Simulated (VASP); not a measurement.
Wanted: the native input for a VASP 6.6.1 run.

| Quantity | Value |
| --- | --- |
| Task | single point |
| Functional | PBE |
| Potentials or basis | VASP PAW PBE potentials, release 64 (Cl, Bi_d, Ag, S) |
| Cutoff | 520 eV |
| k mesh | 2 × 2 × 2 |
| Occupations | fermi-dirac, width 0.05 eV |
| Spin | no spin polarisation |
| Dipole correction | no |
| Further INCAR settings | LREAL = Auto; ALGO = Fast; EDIFF = 1e-06; NBANDS = 100 |

The structure of Ag4Bi3S4Cl8 (a cell with a defect) lies in POSCAR:

```
Ag4Bi3S4Cl8
1.0
    7.9637200000      0.0000000000      0.0000000000
    1.9909300000     -6.8747500000      0.0000000000
    0.0000000000      0.0000000000     -8.8481320000
Cl Bi Ag S
8 3 4 4
Direct
    0.1695491658      0.2880884396      0.4397030921
    0.3129825240      0.7030196007      0.9490153402
    0.3129749907      0.7029819266      0.5496929747
    0.1695437511      0.2880769483      0.0590165246
    0.6797444162      0.3517169352      0.4354522514
    0.8297397144      0.7374188152      0.9500621148
    0.8297182565      0.7373770683      0.5486655262
    0.6797207348      0.3517925743      0.0632361723
    0.3554494802      0.5819852358      0.2493383914
    1.1528119927      0.3809290520      0.7493554572
    0.8361866068      0.5587132623      0.2493738791
    0.0096558054     -0.0130844031      0.5061521460
    0.0096435908     -0.0130420743     -0.0074163677
    0.5007165254     -0.0298243572      0.5143672133
    0.5007334907     -0.0297962835     -0.0156194550
    0.4663157125      0.1501932434      0.7493646116
    0.0408457425      0.8526100585      0.2493583956
    0.9507208334      0.1537746100      0.7493626903
    0.5348713499      0.8455020183      0.2493683412
```

These files were run (other wordings do the same):

INCAR

```
SYSTEM = Ag4Bi3S4Cl8
ALGO = Fast ; EDIFF = 1E-6
ENCUT = 520 ; GGA = PE
ISIF = 2 ; ISMEAR = -1
LASPH = .TRUE. ; LCHARG = .FALSE.
LREAL = Auto ; LWAVE = .FALSE.
NBANDS = 100 ; NELM = 100
PREC = Accurate ; SIGMA = 0.05
```

KPOINTS

```
k-points
0
G
  2 2 2
  0 0 0
```

Potentials or basis: VASP PAW PBE potentials, release 64 (Cl, Bi_d, Ag, S).

Command:

```bash
$ cat potpaw_PBE.64/Cl/POTCAR potpaw_PBE.64/Bi_d/POTCAR potpaw_PBE.64/Ag/POTCAR potpaw_PBE.64/S/POTCAR > POTCAR
$ mpirun -np 1 vasp_std > vasp.out
```

Results of the run:

```yaml
Pressure: 0.3 GPa
Largest_force: 0.019 eV/Å
Band_gap_on_the_k_mesh: none (metal or under the smearing width)
```

Caveat: the k mesh is coarse (spacing up to 0.46 Å⁻¹), so the values aren't converged; spin-orbit coupling is left out, which moves the levels of the heavy elements; an odd number of electrons without spin polarisation forces a metal; a magnetic or distorted state may lie lower.

It took 7.8 min on 1 thread of Intel(R) Xeon(R) Platinum 8488C (Sapphire Rapids), on a shared host, peak memory 0.63 GiB.
